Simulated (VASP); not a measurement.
# GdHSe (P-6m2) in VASP: a series of runs

The runs below take GdHSe through single point, with PBEsol+U.

Everything below comes from runs of VASP 6.6.1. Logs are shortened: lines on timing, memory, paths and dates and some standing lists are left out, and cuts for length are marked.

### 1 The cell of the first run

Symmetry: P-6m2, No. 187, hexagonal system. Conventional cell: a = 3.887 Å, b = 3.887 Å, c = 3.951 Å, α = 90.00°, β = 90.00°, γ = 120.00°. Within 3.0 Å of Gd (site symmetry -6m2) lie 3 H at 2.24 Å and 6 Se at 2.99 Å. Within 3.0 Å of H (site symmetry -6m2) lie 3 Gd at 2.24 Å and 6 Se at 2.99 Å. Se (site symmetry -6m2) has 6 Gd at 2.99 Å and 6 H at 2.99 Å and 8 Se at 3.89 to 3.95 Å within 4.0 Å.

### 2 Single point, PBEsol+U, collinear spin, ferromagnetic start

INCAR reads:

```
PREC = Accurate ; ENCUT = 520
EDIFF = 1E-7 ; ISMEAR = 0
SIGMA = 0.05 ; LREAL = False
LASPH = True ; NELM = 150
ALGO = Normal ; ISIF = 2
LWAVE = False ; LCHARG = False
ISPIN = 2 ; MAGMOM = 0.5 0 0
LORBIT = 11 ; LMAXMIX = 6
LDAU = True ; LDAUTYPE = 2
LDAUL = 3 -1 -1 ; LDAUU = 6 0 0
LDAUJ = 0 0 0 ; LDAUPRINT = 1
GGA = PS ; NBANDS = 24
```

KPOINTS reads:

```
Automatic mesh
0
Gamma
  4 4 4
```

POSCAR reads:

```
GdHSe
1.0
    3.8865174062      0.0000000000      0.0000000000
   -1.9432587031      3.3658228061      0.0000000000
    0.0000000000      0.0000000000      3.9506918837
Gd H Se
1 1 1
Direct
    0.0000000000      0.0000000000      0.0000000000
    0.3333333333      0.6666666667      0.0000000000
    0.6666666667      0.3333333333      0.5000000000
```

Potentials or basis: VASP PAW PBE potentials, release 64 (Gd, H, Se).

Run with:

```sh
cat potpaw_PBE.64/Gd/POTCAR potpaw_PBE.64/H/POTCAR potpaw_PBE.64/Se/POTCAR > POTCAR
mpirun -np 1 vasp_std > vasp.out
```

OUTCAR:

```text
PREC = Accurate
   ENCUT = 520
   EDIFF = 1E-7
   ISMEAR = 0
   LREAL = False
   LASPH = True
   NELM = 150
   ISIF = 2
   ISPIN = 2
   LORBIT = 11
   GGA = PS

 ion  position               nearest neighbor table
   1  0.000  0.000  0.000-   3 2.99   3 2.99   3 2.99   3 2.99   3 2.99   3 2.99
   2  0.333  0.667  0.000-
   3  0.667  0.333  0.500-   1 2.99   1 2.99   1 2.99   1 2.99   1 2.99   1 2.99

  LATTYP: Found a hexagonal cell.
 ALAT       =     3.8865174062
 C/A-ratio  =     1.0165120777

  Lattice vectors:

 A1 = (   3.8865174062,   0.0000000000,   0.0000000000)
 A2 = (  -1.9432587031,   3.3658228061,   0.0000000000)
 A3 = (   0.0000000000,   0.0000000000,   3.9506918837)

Analysis of symmetry for initial positions (statically):
=====================================================================
 Subroutine PRICEL returns:
 Original cell was already a primitive cell.

 Routine SETGRP: Setting up the symmetry group for a
 hexagonal supercell.

 Subroutine GETGRP returns: Found 12 space group operations
 (whereof 12 operations were pure point group operations)
 out of a pool of 24 trial point group operations.

The static configuration has the point symmetry D_3h.

Analysis of symmetry for dynamics (positions and initial velocities):
=====================================================================
 Subroutine PRICEL returns:
 Original cell was already a primitive cell.

 Routine SETGRP: Setting up the symmetry group for a
 hexagonal supercell.

 Subroutine GETGRP returns: Found 12 space group operations
 (whereof 12 operations were pure point group operations)
 out of a pool of 24 trial point group operations.

The dynamic configuration has the point symmetry D_3h.

Analysis of structural, dynamic, and magnetic symmetry:
=====================================================================
 Subroutine PRICEL returns:
 Original cell was already a primitive cell.

 Routine SETGRP: Setting up the symmetry group for a
 hexagonal supercell.

 Subroutine GETGRP returns: Found 12 space group operations
 (whereof 12 operations were pure point group operations)
 out of a pool of 24 trial point group operations.

The overall configuration has the point symmetry D_3h.

 Subroutine INISYM returns: Found 12 space group operations
 (whereof 12 operations are pure point group operations),
 and found     1 'primitive' translations

----------------------------------------------------------------------------------------

                                     Primitive cell

  volume of cell :      51.6803

  direct lattice vectors                    reciprocal lattice vectors
     3.886517406  0.000000000  0.000000000     0.257299761  0.148552086  0.000000000
    -1.943258703  3.365822806  0.000000000     0.000000000  0.297104173  0.000000000
     0.000000000  0.000000000  3.950691884     0.000000000  0.000000000  0.253120220

[... 122 lines left out ...]
 -0.0000  0.9912  0.0000 -0.0000 -0.0000  0.0000 -0.0000
  0.0000  0.0000  0.9913  0.0000  0.0000 -0.0000  0.0000
  0.0000 -0.0000  0.0000  0.9904  0.0000  0.0000  0.0000
 -0.0000 -0.0000  0.0000  0.0000  0.9913  0.0000  0.0000
  0.0000  0.0000 -0.0000  0.0000  0.0000  0.9912 -0.0000
 -0.0000 -0.0000  0.0000  0.0000  0.0000 -0.0000  0.9898

spin component  2

  0.0094 -0.0000  0.0000  0.0000 -0.0000 -0.0000 -0.0000
 -0.0000  0.0042 -0.0000  0.0000  0.0000 -0.0000 -0.0000
  0.0000 -0.0000  0.0053 -0.0000  0.0000 -0.0000 -0.0000
  0.0000  0.0000 -0.0000  0.0021 -0.0000  0.0000 -0.0000
 -0.0000  0.0000  0.0000 -0.0000  0.0053  0.0000  0.0000
 -0.0000 -0.0000 -0.0000  0.0000  0.0000  0.0042  0.0000
 -0.0000 -0.0000 -0.0000 -0.0000  0.0000  0.0000  0.0014

 occupancies and eigenvectors

  o =  0.0014  v =  0.0000  0.0000  0.0000  0.0000  0.0000  0.0000  0.0000 -0.0000 -0.0000 -0.0000  0.0000  0.0000  0.0000 -1.0000      0.0000  0.0000  0.0000  0.0000  0.0000  0.0000  0.0000  0.0000  0.0000  0.0000  0.0000  0.0000  0.0000  0.0000
  o =  0.0021  v =  0.0000  0.0000  0.0000  0.0000  0.0000  0.0000  0.0000  0.0000 -0.0000 -0.0000 -1.0000 -0.0000  0.0000 -0.0000      0.0000  0.0000  0.0000  0.0000  0.0000  0.0000  0.0000  0.0000  0.0000  0.0000  0.0000  0.0000  0.0000  0.0000
  o =  0.0042  v =  0.0000  0.0000  0.0000  0.0000  0.0000  0.0000  0.0000  0.0000  0.0180 -0.0000  0.0000 -0.0000  0.9998  0.0000      0.0000  0.0000  0.0000  0.0000  0.0000  0.0000  0.0000  0.0000  0.0000  0.0000  0.0000  0.0000  0.0000  0.0000
  o =  0.0042  v =  0.0000  0.0000  0.0000  0.0000  0.0000  0.0000  0.0000 -0.0000 -0.9998  0.0000  0.0000  0.0000  0.0180  0.0000      0.0000  0.0000  0.0000  0.0000  0.0000  0.0000  0.0000  0.0000  0.0000  0.0000  0.0000  0.0000  0.0000  0.0000
  o =  0.0053  v =  0.0000  0.0000  0.0000  0.0000  0.0000  0.0000  0.0000  0.0000  0.0000 -0.0001 -0.0000  1.0000  0.0000  0.0000      0.0000  0.0000  0.0000  0.0000  0.0000  0.0000  0.0000  0.0000  0.0000  0.0000  0.0000  0.0000  0.0000  0.0000
  o =  0.0053  v =  0.0000  0.0000  0.0000  0.0000  0.0000  0.0000  0.0000 -0.0000  0.0000  1.0000 -0.0000  0.0001 -0.0000  0.0000      0.0000  0.0000  0.0000  0.0000  0.0000  0.0000  0.0000  0.0000  0.0000  0.0000  0.0000  0.0000  0.0000  0.0000
  o =  0.0094  v =  0.0000  0.0000  0.0000  0.0000  0.0000  0.0000  0.0000  1.0000 -0.0000  0.0000 -0.0000 -0.0000 -0.0000 -0.0000      0.0000  0.0000  0.0000  0.0000  0.0000  0.0000  0.0000  0.0000  0.0000  0.0000  0.0000  0.0000  0.0000  0.0000
  o =  0.9898  v =  0.0000  0.0000 -0.0000  0.0000 -0.0000 -0.0000  1.0000  0.0000  0.0000  0.0000  0.0000  0.0000  0.0000  0.0000      0.0000  0.0000  0.0000  0.0000  0.0000  0.0000  0.0000  0.0000  0.0000  0.0000  0.0000  0.0000  0.0000  0.0000
  o =  0.9904  v =  0.0000 -0.0000 -0.0000  1.0000  0.0000 -0.0000 -0.0000  0.0000  0.0000  0.0000  0.0000  0.0000  0.0000  0.0000      0.0000  0.0000  0.0000  0.0000  0.0000  0.0000  0.0000  0.0000  0.0000  0.0000  0.0000  0.0000  0.0000  0.0000
  o =  0.9912  v = -0.0000 -0.9990 -0.0000  0.0000  0.0000  0.0437  0.0000  0.0000  0.0000  0.0000  0.0000  0.0000  0.0000  0.0000      0.0000  0.0000  0.0000  0.0000  0.0000  0.0000  0.0000  0.0000  0.0000  0.0000  0.0000  0.0000  0.0000  0.0000
  o =  0.9912  v = -0.0000  0.0437  0.0000  0.0000 -0.0000  0.9990  0.0000  0.0000  0.0000  0.0000  0.0000  0.0000  0.0000  0.0000      0.0000  0.0000  0.0000  0.0000  0.0000  0.0000  0.0000  0.0000  0.0000  0.0000  0.0000  0.0000  0.0000  0.0000
  o =  0.9913  v =  0.0000  0.0000 -0.0000 -0.0000  1.0000  0.0000  0.0000  0.0000  0.0000  0.0000  0.0000  0.0000  0.0000  0.0000      0.0000  0.0000  0.0000  0.0000  0.0000  0.0000  0.0000  0.0000  0.0000  0.0000  0.0000  0.0000  0.0000  0.0000
  o =  0.9913  v =  0.0000  0.0000 -1.0000 -0.0000 -0.0000  0.0000 -0.0000  0.0000  0.0000  0.0000  0.0000  0.0000  0.0000  0.0000      0.0000  0.0000  0.0000  0.0000  0.0000  0.0000  0.0000  0.0000  0.0000  0.0000  0.0000  0.0000  0.0000  0.0000
  o =  0.9922  v =  1.0000 -0.0000  0.0000  0.0000 -0.0000  0.0000 -0.0000  0.0000  0.0000  0.0000  0.0000  0.0000  0.0000  0.0000      0.0000  0.0000  0.0000  0.0000  0.0000  0.0000  0.0000  0.0000  0.0000  0.0000  0.0000  0.0000  0.0000  0.0000

 number of electron      24.9999997 magnetization       7.0000099

 Free energy of the ion-electron system (eV)
  ---------------------------------------------------
  ext. energy  EPLUGINS =         0.00000000
  ---------------------------------------------------
  free energy    TOTEN  =       -23.29802654 eV

  energy without entropy =      -23.29802654  energy(sigma->0) =      -23.29802654

 E-fermi :   3.9077     XC(G=0): -10.6555

 val. band max:        3.5975757685   @ k =   0.0000   0.0000   0.5000
 cond. band min:       4.7374484401   @ k =   0.0000   0.0000   0.0000
 fundamental gap:      1.1398726716
 Fermi energy:         3.9076647585

 spin component 1

 k-point     1 :       0.0000    0.0000    0.0000
  band No.  band energies     occupation
      1     -41.1987      1.00000
      2     -18.5280      1.00000
      3     -18.4193      1.00000
      4     -18.4193      1.00000
      5      -9.5284      1.00000
      6      -3.8135      1.00000
[... 313 lines left out ...]
     23      11.4964      0.00000
     24      13.2037      0.00000
 Fermi energy:         3.9076647585

 spin component 2

 k-point     1 :       0.0000    0.0000    0.0000
  band No.  band energies     occupation
      1     -38.0614      1.00000
      2     -16.3206      1.00000
      3     -16.1860      1.00000
      4     -16.1860      1.00000
      5      -9.5259      1.00000
      6      -0.0069      1.00000
[... 313 lines left out ...]
     23      12.1865      0.00000
     24      13.6171      0.00000

------------------------ aborting loop because EDIFF is reached ----------------------------------------

  FORCE on cell =-STRESS in cart. coord.  units (eV):
  Direction    XX          YY          ZZ          XY          YZ          ZX
  --------------------------------------------------------------------------------------
  -------------------------------------------------------------------------------------
  Total       -0.8311602     -0.8311602     -1.0054324     -0.0000000      0.0000000      0.0000000
  in kB      -25.7673816    -25.7673816    -31.1701178     -0.0000000      0.0000000      0.0000000
  external PRESSURE =     -27.5682937 kB  Pullay stress =       0.0000000 kB

 VOLUME and BASIS-vectors are now :
 -----------------------------------------------------------------------------
  energy-cutoff  :      520.00
  volume of cell :       51.68
      direct lattice vectors                 reciprocal lattice vectors
     3.886517406  0.000000000  0.000000000     0.257299761  0.148552086  0.000000000
    -1.943258703  3.365822806  0.000000000     0.000000000  0.297104173  0.000000000
     0.000000000  0.000000000  3.950691884     0.000000000  0.000000000  0.253120220

 POSITION                                       TOTAL-FORCE (eV/Angst)
 -----------------------------------------------------------------------------------
      0.00000      0.00000      0.00000         0.000000      0.000000      0.000000
     -0.00000      2.24388      0.00000        -0.000000     -0.000000      0.000000
      1.94326      1.12194      1.97535        -0.000000      0.000000      0.000000
 -----------------------------------------------------------------------------------
    total drift:                               -0.000000      0.000000     -0.000000

  FREE ENERGIE OF THE ION-ELECTRON SYSTEM (eV)
  ---------------------------------------------------
  free  energy   TOTEN  =       -23.2980265351 eV

  energy  without entropy=      -23.2980265351  energy(sigma->0) =      -23.29802654

 total charge

# of ion       s       p       d       f       tot
--------------------------------------------------
    1        2.019   5.608   0.536   6.963  15.126
    2        0.537   0.004   0.000   0.000   0.542
    3        1.434   2.449   0.018   0.000   3.900
--------------------------------------------------
tot          3.990   8.061   0.554   6.963  19.568

 magnetization (x)

# of ion       s       p       d       f       tot
--------------------------------------------------
    1       -0.006  -0.078   0.057   6.900   6.872
    2       -0.015   0.000   0.000   0.000  -0.015
    3       -0.004  -0.048   0.001   0.000  -0.051
--------------------------------------------------
tot         -0.026  -0.126   0.058   6.900   6.807
```

Wall time 28 s (1 thread of Intel Xeon 6975P-C (Granite Rapids), shared host); peak memory 0.21 GiB.

Results:

```yaml
Free_energy: -23.2980 eV
Pressure: -2.8 GPa
Band_gap_on_the_k_mesh: 1.14 eV (least direct gap 1.48 eV)
Net_moment: 7.00 μB per cell
Site_moments: Gd +6.87; H -0.01; Se -0.05 μB
Valence_electrons_inside_the_program's_atomic_spheres: Gd 15.13; H 0.54; Se 3.90
```

Stress tensor (GPa, compression positive):
```
-2.58  0.00  0.00
 0.00 -2.58  0.00
 0.00  0.00 -3.12
```

Eigenvalues of the final occupation matrices:
| site | spin | trace | eigenvalues |
| --- | --- | --- | --- |
| site 1 f | 1 | 6.94 | 0.99 0.99 0.99 0.99 0.99 0.99 0.99 |
| site 1 f | 2 | 0.03 | 0.00 0.00 0.00 0.00 0.01 0.01 0.01 |

Caveat: the k points lie up to 0.47 Å⁻¹ apart; the PAW data sets were made with another functional, which shifts forces and pressure a little; spin-orbit coupling is left out, which moves the levels of the heavy elements; a cell with one magnetic atom can't hold antiferromagnetic order, which such compounds often take.

### 3 Single point, PBEsol+U, collinear spin, antiferromagnetic start

INCAR reads:

```
SYSTEM = GdHSe
ALGO = Normal
EDIFF = 1E-6
ENCUT = 520
GGA = PS
ISIF = 2
ISMEAR = 0
ISPIN = 2
LASPH = .True.
LCHARG = .False.
LDAU = .True.
LDAUJ = 0 0 0
LDAUL = 3 -1 -1
LDAUPRINT = 1
LDAUTYPE = 2
LDAUU = 6 0 0
LMAXMIX = 6
LORBIT = 11
LREAL = .False.
LWAVE = .False.
MAGMOM = 7 -7 0 0 0 0
NBANDS = 38
NELM = 150
PREC = Accurate
SIGMA = 0.05
```

KPOINTS reads:

```
k-points
0
Gamma
  4 4 2
  0 0 0
```

POSCAR reads:

```
GdHSe
1.0
    3.8865174062      0.0000000000      0.0000000000
   -1.9432587031      3.3658228061      0.0000000000
    0.0000000000      0.0000000000      7.9013837674
Gd H Se
2 2 2
Direct
    0.0000000000      0.0000000000      0.0000000000
    0.0000000000      0.0000000000      0.5000000000
    0.3333333333      0.6666666667      0.0000000000
    0.3333333333      0.6666666667      0.5000000000
    0.6666666667      0.3333333333      0.2500000000
    0.6666666667      0.3333333333      0.7500000000
```

Potentials or basis: VASP PAW PBE potentials, release 64 (Gd, H, Se).

Run with:

```sh
cat potpaw_PBE.64/Gd/POTCAR potpaw_PBE.64/H/POTCAR potpaw_PBE.64/Se/POTCAR > POTCAR
mpirun -np 1 vasp_std > vasp.out
```

OUTCAR:

```text
SYSTEM = GdHSe
   EDIFF = 1E-6
   ENCUT = 520
   GGA = PS
   ISIF = 2
   ISMEAR = 0
   ISPIN = 2
   LASPH = .True.
   LORBIT = 11
   LREAL = .False.
   NELM = 150
   PREC = Accurate

 ion  position               nearest neighbor table
   1  0.000  0.000  0.000-   5 2.99   6 2.99   5 2.99   6 2.99   5 2.99   6 2.99
   2  0.000  0.000  0.500-   5 2.99   6 2.99   5 2.99   6 2.99   5 2.99   6 2.99
   3  0.333  0.667  0.000-
   4  0.333  0.667  0.500-
   5  0.667  0.333  0.250-   1 2.99   2 2.99   1 2.99   2 2.99   1 2.99   2 2.99
   6  0.667  0.333  0.750-   1 2.99   2 2.99   1 2.99   2 2.99   1 2.99   2 2.99

  LATTYP: Found a hexagonal cell.
 ALAT       =     3.8865174062
 C/A-ratio  =     2.0330241555

  Lattice vectors:

 A1 = (   3.8865174062,   0.0000000000,   0.0000000000)
 A2 = (  -1.9432587031,   3.3658228061,   0.0000000000)
 A3 = (   0.0000000000,   0.0000000000,   7.9013837674)

Analysis of symmetry for initial positions (statically):
[... 953 lines left out ...]
  Total       -1.6905761     -1.6905761     -2.0256047      0.0000000      0.0000000     -0.0000000
  in kB      -26.2053687    -26.2053687    -31.3985983      0.0000000      0.0000000     -0.0000000
  external PRESSURE =     -27.9364453 kB  Pullay stress =       0.0000000 kB

 VOLUME and BASIS-vectors are now :
 -----------------------------------------------------------------------------
  energy-cutoff  :      520.00
  volume of cell :      103.36
      direct lattice vectors                 reciprocal lattice vectors
     3.886517406  0.000000000  0.000000000     0.257299761  0.148552086  0.000000000
    -1.943258703  3.365822806  0.000000000     0.000000000  0.297104173  0.000000000
     0.000000000  0.000000000  7.901383767     0.000000000  0.000000000  0.126560110

 POSITION                                       TOTAL-FORCE (eV/Angst)
 -----------------------------------------------------------------------------------
      0.00000      0.00000      0.00000         0.000000     -0.000000      0.000000
      0.00000      0.00000      3.95069         0.000000     -0.000000     -0.000000
     -0.00000      2.24388      0.00000         0.000000     -0.000000     -0.000000
     -0.00000      2.24388      3.95069         0.000000     -0.000000     -0.000000
      1.94326      1.12194      1.97535        -0.000000      0.000000     -0.000000
      1.94326      1.12194      5.92604        -0.000000      0.000000      0.000000
 -----------------------------------------------------------------------------------
    total drift:                               -0.000000      0.000000      0.000000

  FREE ENERGIE OF THE ION-ELECTRON SYSTEM (eV)
  ---------------------------------------------------
  free  energy   TOTEN  =       -46.6048626586 eV

  energy  without entropy=      -46.6048626586  energy(sigma->0) =      -46.60486266

 total charge

# of ion       s       p       d       f       tot
--------------------------------------------------
    1        2.019   5.608   0.537   6.963  15.127
    2        2.019   5.608   0.537   6.963  15.127
    3        0.537   0.004   0.000   0.000   0.541
    4        0.537   0.004   0.000   0.000   0.541
    5        1.434   2.448   0.018   0.000   3.900
    6        1.434   2.448   0.018   0.000   3.900
--------------------------------------------------
tot          7.980  16.121   1.110  13.925  39.136

 magnetization (x)

# of ion       s       p       d       f       tot
--------------------------------------------------
    1       -0.006  -0.077   0.067   6.901   6.885
    2        0.006   0.077  -0.067  -6.901  -6.885
    3       -0.013   0.000   0.000   0.000  -0.013
    4        0.013  -0.000   0.000   0.000   0.013
    5        0.000   0.000   0.000   0.000   0.000
    6        0.000   0.000   0.000   0.000   0.000
--------------------------------------------------
tot          0.000   0.000   0.000   0.000   0.000
```

stdout:

```text
POSCAR found type information on POSCAR GdH Se
 POSCAR found :  3 types and       6 ions
 scaLAPACK will be used
 -----------------------------------------------------------------------------
|                                                                             |
|                                                                             |
|     You enforced a specific xc type in the INCAR file but a different       |
|     I HOPE YOU KNOW WHAT YOU ARE DOING!                                     |
|                                                                             |
 -----------------------------------------------------------------------------

 LDA part: xc-table for (Slater+PW92), standard interpolation
 POSCAR, INCAR and KPOINTS ok, starting setup
 FFT: planning ... GRIDC
 FFT: planning ... GRID_SOFT
 FFT: planning ... GRID
 WAVECAR not read
 entering main loop
```

Wall time 97 s (1 thread of Intel Xeon 6975P-C (Granite Rapids), shared host); peak memory 0.3 GiB.

Results:

```
Free energy                                           : -46.6049 eV
Pressure                                              : -2.8 GPa
Band gap on the k mesh                                : 1.48 eV
Net moment                                            : 0.00 μB per cell
Site moments                                          : Gd +6.88, -6.88; H -0.01, +0.01; Se +0.00 μB
Valence electrons inside the program's atomic spheres : Gd 15.13; H 0.54; Se 3.90
```

Eigenvalues of the final occupation matrices:
| site | spin | trace | eigenvalues |
| --- | --- | --- | --- |
| site 1 f | 1 | 6.94 | 0.99 0.99 0.99 0.99 0.99 0.99 0.99 |
| site 1 f | 2 | 0.03 | 0.00 0.00 0.00 0.00 0.01 0.01 0.01 |
| site 2 f | 1 | 0.03 | 0.00 0.00 0.00 0.00 0.01 0.01 0.01 |
| site 2 f | 2 | 6.94 | 0.99 0.99 0.99 0.99 0.99 0.99 0.99 |

Caveat: the k points lie up to 0.47 Å⁻¹ apart; the antiferromagnetic order is the one typed at the start, and another may lie lower; the PAW data sets were made with another functional, which shifts forces and pressure a little; spin-orbit coupling is left out, which moves the levels of the heavy elements.

(Continued in part 2 of 2.)
